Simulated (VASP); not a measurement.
# Cr2O3 (Eskolaite) with AM05 + U: from relaxation to properties, part 5 of 10

What structure and properties does AM05 + U give Cr2O3 (Eskolaite), and how near are they to the measured ones? The start is a cell from a database of measured crystal structures.

VASP 6.6.1; AM05, DFT+U (Cr d 5 eV), spin-polarised from a ferromagnetic start; plane waves and PAW (Cr_pv, O).

Still holding for the runs below: The magnetic state follows from one typed start and may not be the lowest. Experiment finds antiferromagnetic order in this phase (below 307 K, arxiv:2307.11956), so this ferromagnetic run describes another state.

So far, gap on the k-mesh (eV): step 3 (full relaxation (AM05 + U)) 2.77. The relaxed cell has a = 5.051, c = 13.663 Å (conventional setting).

### 6. Band structure (AM05 + U)

Levels along the symmetry lines show where the bands peak and cross; KPOINTS_OPT computes them in the converged potential.

Contents of INCAR:

```
SYSTEM = Cr2O3
PREC = Accurate
ENCUT = 520
EDIFF = 1E-06
NELM = 100
ISMEAR = 0
SIGMA = 0.05
LREAL = .FALSE.
ALGO = Normal
GGA = AM
NBANDS = 78
ISPIN = 2
MAGMOM = 3.042 3.042 3.042 3.042 -0.098 -0.098 -0.098 -0.098 -0.098 -0.098
LDAU = .TRUE.
LDAUTYPE = 2
LDAUL = 2 -1
LDAUU = 5 0
LDAUJ = 0 0
LDAUPRINT = 1
LASPH = .TRUE.
LMAXMIX = 4
LORBIT = 11
LWAVE = .FALSE.
LCHARG = .FALSE.
KPAR = 8
```

Contents of POSCAR:

```
Cr2O3
1.0
    2.5256403865      1.4581791570      4.5542155452
   -2.5256403865      1.4581791570      4.5542155452
    0.0000000000     -2.9163583140      4.5542155452
Cr O
4 6
Direct
    0.3496014528      0.3496014528      0.3496014528
    0.1503985472      0.1503985472      0.1503985472
    0.6503985472      0.6503985472      0.6503985472
    0.8496014528      0.8496014528      0.8496014528
    0.5506155540      0.9493844460      0.2500000000
    0.2500000000      0.5506155540      0.9493844460
    0.9493844460      0.2500000000      0.5506155540
    0.4493844460      0.0506155540      0.7500000000
    0.7500000000      0.4493844460      0.0506155540
    0.0506155540      0.7500000000      0.4493844460
```

Contents of KPOINTS:

```
Automatic mesh
0
Gamma
7 7 7
0 0 0
```

Contents of KPOINTS_OPT:

```
Line mode
12
Line-mode
Reciprocal
  0.00000000   0.00000000   0.00000000 GAMMA
  0.50000000   0.00000000   0.00000000 L

  0.50000000   0.00000000   0.00000000 L
  0.50000000   0.23501113  -0.23501113 B1

  0.76498887   0.50000000   0.23501113 B
  0.50000000   0.50000000   0.50000000 Z

  0.50000000   0.50000000   0.50000000 Z
  0.00000000   0.00000000   0.00000000 GAMMA

  0.00000000   0.00000000   0.00000000 GAMMA
  0.36750557   0.00000000  -0.36750557 X

  0.63249443   0.36750557   0.00000000 Q
  0.50000000   0.50000000   0.00000000 F

  0.50000000   0.50000000   0.00000000 F
  0.63249443   0.63249443   0.23501113 P1

  0.63249443   0.63249443   0.23501113 P1
  0.50000000   0.50000000   0.50000000 Z

  0.50000000   0.00000000   0.00000000 L
  0.76498887   0.36750557   0.36750557 P
```

The projector-augmented-wave data sets are Cr_pv and O (PBE family, release 64).

On the command line:

```console
$ mpirun -np 8 vasp_std
```

Log:

```text
[... set-up lines as in an earlier step ...]
 entering main loop
       N       E                     dE             d eps       ncg     rms          rms(c)
DAV:   1     0.111265792598E+04    0.11127E+04   -0.41705E+04 14008   0.123E+03
DAV:   2     0.178499205807E+02   -0.10948E+04   -0.99923E+03 13776   0.407E+02
DAV:   3    -0.846212745446E+02   -0.10247E+03   -0.97566E+02 15240   0.137E+02
DAV:   4    -0.869387663297E+02   -0.23175E+01   -0.22862E+01 16304   0.209E+01
DAV:   5    -0.869651272166E+02   -0.26361E-01   -0.26259E-01 16042   0.233E+00    0.404E+01
DAV:   6    -0.768072450877E+02    0.10158E+02   -0.43905E+01 16496   0.511E+01    0.281E+01
DAV:   7    -0.775162620732E+02   -0.70902E+00   -0.10295E+01 14182   0.274E+01    0.169E+01
DAV:   8    -0.777606044994E+02   -0.24434E+00   -0.12930E+00 14810   0.445E+00    0.960E+00
DAV:   9    -0.778303549269E+02   -0.69750E-01   -0.16040E-01 14682   0.456E+00    0.180E+00
DAV:  10    -0.778323509589E+02   -0.19960E-02   -0.13143E-01 14360   0.252E+00    0.324E-01
DAV:  11    -0.778335555251E+02   -0.12046E-02   -0.33486E-03 14936   0.301E-01    0.182E-01
DAV:  12    -0.778342949885E+02   -0.73946E-03   -0.54115E-04 14272   0.143E-01    0.130E-01
DAV:  13    -0.778345961611E+02   -0.30117E-03   -0.35846E-04 14304   0.826E-02    0.505E-02
DAV:  14    -0.778346042567E+02   -0.80957E-05   -0.63509E-05 14616   0.544E-02    0.157E-02
DAV:  15    -0.778346054564E+02   -0.11997E-05   -0.73672E-06 13564   0.138E-02    0.527E-03
DAV:  16    -0.778346071137E+02   -0.16573E-05   -0.17984E-06 12050   0.883E-03    0.371E-03
DAV:  17    -0.778346072702E+02   -0.15649E-06   -0.34217E-07  9494   0.272E-03
   1 F= -.77834607E+02 E0= -.77834607E+02  d E =-.372313E-22  mag=    12.0000
 Start KPOINTS_OPT (optional k-point list driver)
k-point batch [1-44\108]
       N       E                     dE             ncg
DAV:   1     0.112345115867E+05   -0.62456E+05    14088
DAV:   2    -0.342430763033E+05   -0.45478E+05    13766
DAV:   3    -0.383382754554E+05   -0.40952E+04    16406
DAV:   4    -0.384369234848E+05   -0.98648E+02    16556
DAV:   5    -0.384376632386E+05   -0.73975E+00    14840
DAV:   6    -0.384376712917E+05   -0.80531E-02    14958
DAV:   7    -0.384376714841E+05   -0.19241E-03    14270
DAV:   8    -0.384376714900E+05   -0.58751E-05    11526
DAV:   9    -0.384376714901E+05   -0.17002E-06     9990
[...]
k-point batch [89-108\108]
       N       E                     dE             ncg
DAV:   1     0.615519265454E+05   -0.36233E+05     6432
DAV:   2     0.408475312805E+05   -0.20704E+05     6280
DAV:   3     0.389850277521E+05   -0.18625E+04     7468
DAV:   4     0.389399004286E+05   -0.45127E+02     7504
DAV:   5     0.389395594142E+05   -0.34101E+00     6712
DAV:   6     0.389395558122E+05   -0.36020E-02     6886
DAV:   7     0.389395557277E+05   -0.84545E-04     6490
DAV:   8     0.389395557251E+05   -0.25585E-05     5318
DAV:   9     0.389395557250E+05   -0.73967E-07     4544
```

Run time: 3.6 min. Hardware: 8 MPI ranks of Intel Xeon Platinum 8375C at 2.90GHz (Ice Lake), shared host; peak memory 7.4 GiB; 28 min of CPU time.

Parts of OUTCAR (step 6):

```text
   k-points           NKPTS =     44   k-points in BZ     NKDIM =     44   number of bands    NBANDS=     78

   NELECT =      84.0000    total number of electrons

atom =   1  type =  1  l = 2

 onsite density matrix

spin component  1

spin component  2

  0.0920  0.0672 -0.0000 -0.0125 -0.0000
  0.0672  0.1335  0.0000  0.0000 -0.0125
 -0.0000  0.0000  0.0492  0.0000 -0.0000
 -0.0125  0.0000  0.0000  0.1335 -0.0672
 -0.0000 -0.0125 -0.0000 -0.0672  0.0920

 occupancies and eigenvectors

  o =  0.0413  v =  0.0000  0.0000  0.0000  0.0000  0.0000  0.7898 -0.5955 -0.0000  0.0000 -0.1470      0.0000  0.0000  0.0000  0.0000  0.0000  0.0000  0.0000  0.0000  0.0000  0.0000
  o =  0.0413  v =  0.0000  0.0000  0.0000  0.0000  0.0000 -0.1470 -0.0000 -0.0000 -0.5955 -0.7898      0.0000  0.0000  0.0000  0.0000  0.0000  0.0000  0.0000  0.0000  0.0000  0.0000
  o =  0.0492  v =  0.0000  0.0000  0.0000  0.0000  0.0000  0.0000  0.0000 -1.0000  0.0000  0.0000      0.0000  0.0000  0.0000  0.0000  0.0000  0.0000  0.0000  0.0000  0.0000  0.0000
  o =  0.1842  v =  0.0000  0.0000  0.0000  0.0000  0.0000 -0.5855 -0.8033 -0.0000 -0.0000  0.1090      0.0000  0.0000  0.0000  0.0000  0.0000  0.0000  0.0000  0.0000  0.0000  0.0000
  o =  0.1842  v =  0.0000  0.0000  0.0000  0.0000  0.0000  0.1090  0.0000 -0.0000 -0.8033  0.5855      0.0000  0.0000  0.0000  0.0000  0.0000  0.0000  0.0000  0.0000  0.0000  0.0000
  o =  0.3203  v =  0.5628  0.8164 -0.0000  0.0000 -0.1296  0.0000  0.0000  0.0000  0.0000  0.0000      0.0000  0.0000  0.0000  0.0000  0.0000  0.0000  0.0000  0.0000  0.0000  0.0000
  o =  0.3203  v =  0.1296  0.0000  0.0000 -0.8164  0.5628  0.0000  0.0000  0.0000  0.0000  0.0000      0.0000  0.0000  0.0000  0.0000  0.0000  0.0000  0.0000  0.0000  0.0000  0.0000
  o =  0.9505  v =  0.7955 -0.5776 -0.0000  0.0000 -0.1832  0.0000  0.0000  0.0000  0.0000  0.0000      0.0000  0.0000  0.0000  0.0000  0.0000  0.0000  0.0000  0.0000  0.0000  0.0000
  o =  0.9505  v = -0.1832 -0.0000 -0.0000 -0.5776 -0.7955  0.0000  0.0000  0.0000  0.0000  0.0000      0.0000  0.0000  0.0000  0.0000  0.0000  0.0000  0.0000  0.0000  0.0000  0.0000
  o =  0.9584  v = -0.0000  0.0000 -1.0000  0.0000  0.0000  0.0000  0.0000  0.0000  0.0000  0.0000      0.0000  0.0000  0.0000  0.0000  0.0000  0.0000  0.0000  0.0000  0.0000  0.0000

atom =   2  type =  1  l = 2

 onsite density matrix

spin component  1

spin component  2

  0.0920 -0.0672 -0.0000 -0.0125  0.0000
 -0.0672  0.1335  0.0000 -0.0000 -0.0125
 -0.0000  0.0000  0.0492 -0.0000 -0.0000
 -0.0125 -0.0000 -0.0000  0.1335  0.0672
  0.0000 -0.0125 -0.0000  0.0672  0.0920

 occupancies and eigenvectors

  o =  0.0413  v =  0.0000  0.0000  0.0000  0.0000  0.0000  0.7898  0.5955  0.0000  0.0001  0.1470      0.0000  0.0000  0.0000  0.0000  0.0000  0.0000  0.0000  0.0000  0.0000  0.0000
  o =  0.0413  v =  0.0000  0.0000  0.0000  0.0000  0.0000 -0.1470  0.0001  0.0000 -0.5955  0.7898      0.0000  0.0000  0.0000  0.0000  0.0000  0.0000  0.0000  0.0000  0.0000  0.0000
  o =  0.0492  v =  0.0000  0.0000  0.0000  0.0000  0.0000 -0.0000  0.0000 -1.0000 -0.0000  0.0000      0.0000  0.0000  0.0000  0.0000  0.0000  0.0000  0.0000  0.0000  0.0000  0.0000
  o =  0.1842  v =  0.0000  0.0000  0.0000  0.0000  0.0000 -0.5855  0.8033  0.0000  0.0001 -0.1090      0.0000  0.0000  0.0000  0.0000  0.0000  0.0000  0.0000  0.0000  0.0000  0.0000
  o =  0.1842  v =  0.0000  0.0000  0.0000  0.0000  0.0000  0.1090  0.0001  0.0000 -0.8033 -0.5855      0.0000  0.0000  0.0000  0.0000  0.0000  0.0000  0.0000  0.0000  0.0000  0.0000
  o =  0.3203  v =  0.5628 -0.8164  0.0000 -0.0000  0.1296  0.0000  0.0000  0.0000  0.0000  0.0000      0.0000  0.0000  0.0000  0.0000  0.0000  0.0000  0.0000  0.0000  0.0000  0.0000
  o =  0.3203  v =  0.1296  0.0000 -0.0000 -0.8164 -0.5628  0.0000  0.0000  0.0000  0.0000  0.0000      0.0000  0.0000  0.0000  0.0000  0.0000  0.0000  0.0000  0.0000  0.0000  0.0000
[...]
o =  0.9584  v = -0.0000  0.0000 -1.0000  0.0000  0.0000  0.0000  0.0000  0.0000  0.0000  0.0000      0.0000  0.0000  0.0000  0.0000  0.0000  0.0000  0.0000  0.0000  0.0000  0.0000

atom =   4  type =  1  l = 2

 onsite density matrix

spin component  1

spin component  2

 occupancies and eigenvectors

  o =  0.0413  v =  0.0000  0.0000  0.0000  0.0000  0.0000  0.7897  0.5955  0.0000 -0.0002  0.1473      0.0000  0.0000  0.0000  0.0000  0.0000  0.0000  0.0000  0.0000  0.0000  0.0000
  o =  0.0413  v =  0.0000  0.0000  0.0000  0.0000  0.0000 -0.1473 -0.0002  0.0000 -0.5955  0.7897      0.0000  0.0000  0.0000  0.0000  0.0000  0.0000  0.0000  0.0000  0.0000  0.0000
  o =  0.0492  v =  0.0000  0.0000  0.0000  0.0000  0.0000 -0.0000  0.0000 -1.0000 -0.0000  0.0000      0.0000  0.0000  0.0000  0.0000  0.0000  0.0000  0.0000  0.0000  0.0000  0.0000
  o =  0.1842  v =  0.0000  0.0000  0.0000  0.0000  0.0000 -0.5855  0.8033  0.0000 -0.0000 -0.1090      0.0000  0.0000  0.0000  0.0000  0.0000  0.0000  0.0000  0.0000  0.0000  0.0000
  o =  0.1842  v =  0.0000  0.0000  0.0000  0.0000  0.0000  0.1090 -0.0000  0.0000 -0.8033 -0.5855      0.0000  0.0000  0.0000  0.0000  0.0000  0.0000  0.0000  0.0000  0.0000  0.0000
  o =  0.3203  v =  0.5628 -0.8164  0.0000  0.0000  0.1296  0.0000  0.0000  0.0000  0.0000  0.0000      0.0000  0.0000  0.0000  0.0000  0.0000  0.0000  0.0000  0.0000  0.0000  0.0000
  o =  0.3203  v =  0.1296 -0.0000 -0.0000 -0.8164 -0.5628  0.0000  0.0000  0.0000  0.0000  0.0000      0.0000  0.0000  0.0000  0.0000  0.0000  0.0000  0.0000  0.0000  0.0000  0.0000
  o =  0.9505  v =  0.7955  0.5776  0.0000 -0.0000  0.1832  0.0000  0.0000  0.0000  0.0000  0.0000      0.0000  0.0000  0.0000  0.0000  0.0000  0.0000  0.0000  0.0000  0.0000  0.0000
  o =  0.9505  v = -0.1832 -0.0000  0.0000 -0.5776  0.7955  0.0000  0.0000  0.0000  0.0000  0.0000      0.0000  0.0000  0.0000  0.0000  0.0000  0.0000  0.0000  0.0000  0.0000  0.0000
  o =  0.9584  v =  0.0000  0.0000 -1.0000 -0.0000  0.0000  0.0000  0.0000  0.0000  0.0000  0.0000      0.0000  0.0000  0.0000  0.0000  0.0000  0.0000  0.0000  0.0000  0.0000  0.0000

 E-fermi :   5.5234

 spin component 1
 k-point     1 :       0.0000    0.0000    0.0000
  band No.  band energies     occupation
    ...
     44       4.3331      1.00000
     45       4.8108      1.00000
     46       5.0308      1.00000
     47       5.0308      1.00000
     48       5.1298      1.00000
     49       8.1739      0.00000
     50       8.1739      0.00000
     51       8.2530      0.00000
     52       8.2530      0.00000
     53       9.6590      0.00000
    ...

 k-point     2 :       0.1429   -0.0000    0.0000
  band No.  band energies     occupation
    ...
     44       4.4118      1.00000
     45       4.7478      1.00000
     46       4.8982      1.00000
     47       5.0210      1.00000
     48       5.1168      1.00000
     49       8.2078      0.00000
     50       8.2112      0.00000
     51       8.2972      0.00000
     52       8.3930      0.00000
     53       9.5825      0.00000
    ...

  Total        0.0863333      0.0863333      0.0336489      0.0000000     -0.0000000      0.0000000
  in kB        1.3744896      1.3744896      0.5357154      0.0000000     -0.0000000      0.0000000
  external PRESSURE =       1.0948982 kB  Pullay stress =       0.0000000 kB

 POSITION                                       TOTAL-FORCE (eV/Angst)
 -----------------------------------------------------------------------------------
      0.00000      0.00000      4.77648         0.000000      0.000000     -0.007658
      0.00000      0.00000      2.05484         0.000000     -0.000000      0.007658
      0.00000      0.00000      8.88617         0.000000     -0.000000      0.007658
      0.00000      0.00000     11.60780         0.000000     -0.000000     -0.007658
     -1.00715      1.45818      7.96988         0.002163     -0.000000     -0.000000
     -0.75925     -1.60130      7.96988        -0.001082      0.001873     -0.000000
      1.76639      0.14313      7.96988        -0.001082     -0.001873     -0.000000
      1.00715     -1.45818      5.69277        -0.002163     -0.000000     -0.000000
      0.75925      1.60130      5.69277         0.001082     -0.001873     -0.000000
     -1.76639     -0.14313      5.69277         0.001082      0.001873     -0.000000
 -----------------------------------------------------------------------------------
    total drift:                               -0.000000      0.000000      0.000000

  FREE ENERGIE OF THE ION-ELECTRON SYSTEM (eV)
  ---------------------------------------------------
  free  energy   TOTEN  =       -77.8346072702 eV

  energy  without entropy=      -77.8346072702  energy(sigma->0) =      -77.83460727

[... 12 parts as in an earlier step ...]

[... 12 further parts left out ...]
```

This step gave:

- bands: 78
- Fermi energy: 5.523 eV
- pressure: 0.1095 GPa
- least gap on mesh and path: 2.770 eV
- least direct gap on mesh and path: 2.857 eV

Spin up. Electronic bands along the path, in eV, zero at the valence-band top; v1 is the highest filled band, c1 the lowest empty one:

```
          point     v4     v3     v2     v1    c1    c2    c3    c4
              Γ  -0.38  -0.16  -0.16  -0.06  2.98  2.98  3.06  3.06
0.45 of the way  -0.54  -0.47  -0.19  -0.07  3.06  3.09  3.19  3.38
              L  -0.69  -0.69  -0.20  -0.20  3.45  3.45  3.65  3.65
0.45 of the way  -0.53  -0.53  -0.21  -0.21  3.16  3.16  3.55  3.55
             B1  -0.43  -0.43  -0.19  -0.19  3.00  3.00  3.37  3.37
      jump to B  -0.43  -0.43  -0.19  -0.19  3.00  3.00  3.37  3.37
0.45 of the way  -0.63  -0.63  -0.21  -0.21  3.18  3.18  3.55  3.55
              Z  -0.54  -0.54  -0.54  -0.54  3.47  3.47  3.47  3.47
0.55 of the way  -0.53  -0.38  -0.25  -0.25  3.04  3.04  3.26  3.26
              Γ  -0.38  -0.16  -0.16  -0.06  2.98  2.98  3.06  3.06
0.45 of the way  -0.61  -0.42  -0.19  -0.14  3.03  3.04  3.31  3.61
              X  -0.42  -0.41  -0.20  -0.20  2.93  3.03  3.31  3.57
      jump to Q  -0.42  -0.41  -0.20  -0.20  2.93  3.03  3.31  3.57
0.45 of the way  -0.48  -0.27  -0.25  -0.15  2.81  3.07  3.14  3.62
              F  -0.48  -0.30  -0.20  -0.15  2.77  3.04  3.11  3.46
0.45 of the way  -0.50  -0.36  -0.17  -0.14  2.82  3.05  3.14  3.51
             P1  -0.55  -0.49  -0.16  -0.10  2.96  3.08  3.22  3.67
0.45 of the way  -0.70  -0.56  -0.27  -0.22  3.16  3.29  3.51  3.71
              Z  -0.54  -0.54  -0.54  -0.54  3.47  3.47  3.47  3.47
      jump to L  -0.69  -0.69  -0.20  -0.20  3.45  3.45  3.65  3.65
0.45 of the way  -0.63  -0.55  -0.37  -0.01  3.19  3.26  3.52  3.73
              P  -0.55  -0.49  -0.16  -0.10  2.96  3.08  3.22  3.67
```

Of the projections kept (Cr, O), the largest for each band there; the rest of the weight can lie on other orbitals:

```
point       v4       v3       v2       v1       c1       c2       c3       c4
    Γ  Cr 0.76  Cr 0.54  Cr 0.54   O 0.67  Cr 0.88  Cr 0.88  Cr 0.77  Cr 0.77
    L  Cr 0.55  Cr 0.55   O 0.54   O 0.54  Cr 0.80  Cr 0.80  Cr 0.76  Cr 0.76
   B1  Cr 0.55  Cr 0.55  Cr 0.55  Cr 0.55  Cr 0.87  Cr 0.87  Cr 0.79  Cr 0.79
    B  Cr 0.55  Cr 0.55  Cr 0.55  Cr 0.55  Cr 0.87  Cr 0.87  Cr 0.79  Cr 0.79
    Z  Cr 0.55  Cr 0.55  Cr 0.55  Cr 0.55  Cr 0.81  Cr 0.81  Cr 0.81  Cr 0.81
    Γ  Cr 0.76  Cr 0.54  Cr 0.54   O 0.67  Cr 0.88  Cr 0.88  Cr 0.77  Cr 0.77
```

Spin down. Electronic bands along the path, in eV, zero at the valence-band top; v1 is the highest filled band, c1 the lowest empty one:

```
          point     v4     v3     v2     v1    c1    c2    c3    c4
              Γ  -1.62  -0.92  -0.92  -0.85  4.26  4.61  4.61  4.96
0.45 of the way  -1.60  -1.54  -1.13  -0.99  4.21  4.48  4.74  4.85
              L  -1.85  -1.85  -1.05  -1.05  4.19  4.19  4.90  4.90
0.45 of the way  -1.74  -1.74  -1.10  -1.10  4.06  4.06  4.96  4.96
             B1  -1.68  -1.68  -1.22  -1.22  4.15  4.15  4.75  4.75
      jump to B  -1.68  -1.68  -1.22  -1.22  4.15  4.15  4.75  4.75
0.45 of the way  -1.62  -1.62  -1.37  -1.37  4.56  4.56  4.75  4.75
              Z  -1.45  -1.45  -1.45  -1.45  4.99  4.99  4.99  4.99
0.55 of the way  -1.75  -1.40  -1.01  -1.01  4.56  4.63  4.63  4.97
              Γ  -1.62  -0.92  -0.92  -0.85  4.26  4.61  4.61  4.96
0.45 of the way  -1.72  -1.49  -1.19  -0.98  4.14  4.34  4.77  4.85
              X  -1.79  -1.59  -1.35  -1.05  4.04  4.11  4.78  4.79
      jump to Q  -1.79  -1.59  -1.35  -1.05  4.04  4.11  4.78  4.79
0.45 of the way  -1.81  -1.53  -1.48  -1.06  4.12  4.24  4.61  4.68
              F  -1.73  -1.64  -1.42  -1.08  4.15  4.43  4.50  4.60
0.45 of the way  -1.72  -1.64  -1.44  -1.11  4.16  4.43  4.51  4.66
             P1  -1.66  -1.64  -1.45  -1.16  4.21  4.46  4.53  4.84
0.45 of the way  -1.61  -1.56  -1.51  -1.30  4.56  4.69  4.79  4.84
              Z  -1.45  -1.45  -1.45  -1.45  4.99  4.99  4.99  4.99
      jump to L  -1.85  -1.85  -1.05  -1.05  4.19  4.19  4.90  4.90
0.45 of the way  -1.76  -1.58  -1.14  -1.13  4.11  4.32  4.70  5.01
              P  -1.66  -1.64  -1.45  -1.16  4.21  4.46  4.53  4.84
```

Of the projections kept (Cr, O), the largest for each band there; the rest of the weight can lie on other orbitals:

```
point      v4      v3      v2      v1       c1       c2       c3       c4
    Γ  O 0.83  O 0.94  O 0.94  O 0.94  Cr 0.98  Cr 0.98  Cr 0.98  Cr 0.96
    L  O 0.84  O 0.84  O 0.93  O 0.93  Cr 0.96  Cr 0.96  Cr 0.91  Cr 0.91
   B1  O 0.88  O 0.88  O 0.91  O 0.91  Cr 0.97  Cr 0.97  Cr 0.95  Cr 0.95
    B  O 0.88  O 0.88  O 0.91  O 0.91  Cr 0.97  Cr 0.97  Cr 0.95  Cr 0.95
    Z  O 0.86  O 0.86  O 0.86  O 0.86  Cr 0.94  Cr 0.94  Cr 0.94  Cr 0.94
    Γ  O 0.83  O 0.94  O 0.94  O 0.94  Cr 0.98  Cr 0.98  Cr 0.98  Cr 0.96
```

The path finds the gap of the mesh within 0.02 eV, so the mesh comes close to both band edges.

(Part 5 of 10 ends here.)

[Lines on the potential files, build, host, timing and source positions are cut from VASP's logs without a mark.]

[Logs are printed without paths, hosts, clocks, repeated set-up lines and the standing remarks that a program may print on its own settings, such as how far it seeks lower states.]

[Hosts, paths, dates, database ids (printed as entryN), source tags and the programs' standing remarks are cut or masked in the printed files.]

[A measured line is paired with the nearest computed mode of its activity, which favours agreement.]

[In band tables of VASP the shares of atoms and orbitals are scaled to a sum of 1 inside the atoms' spheres.]
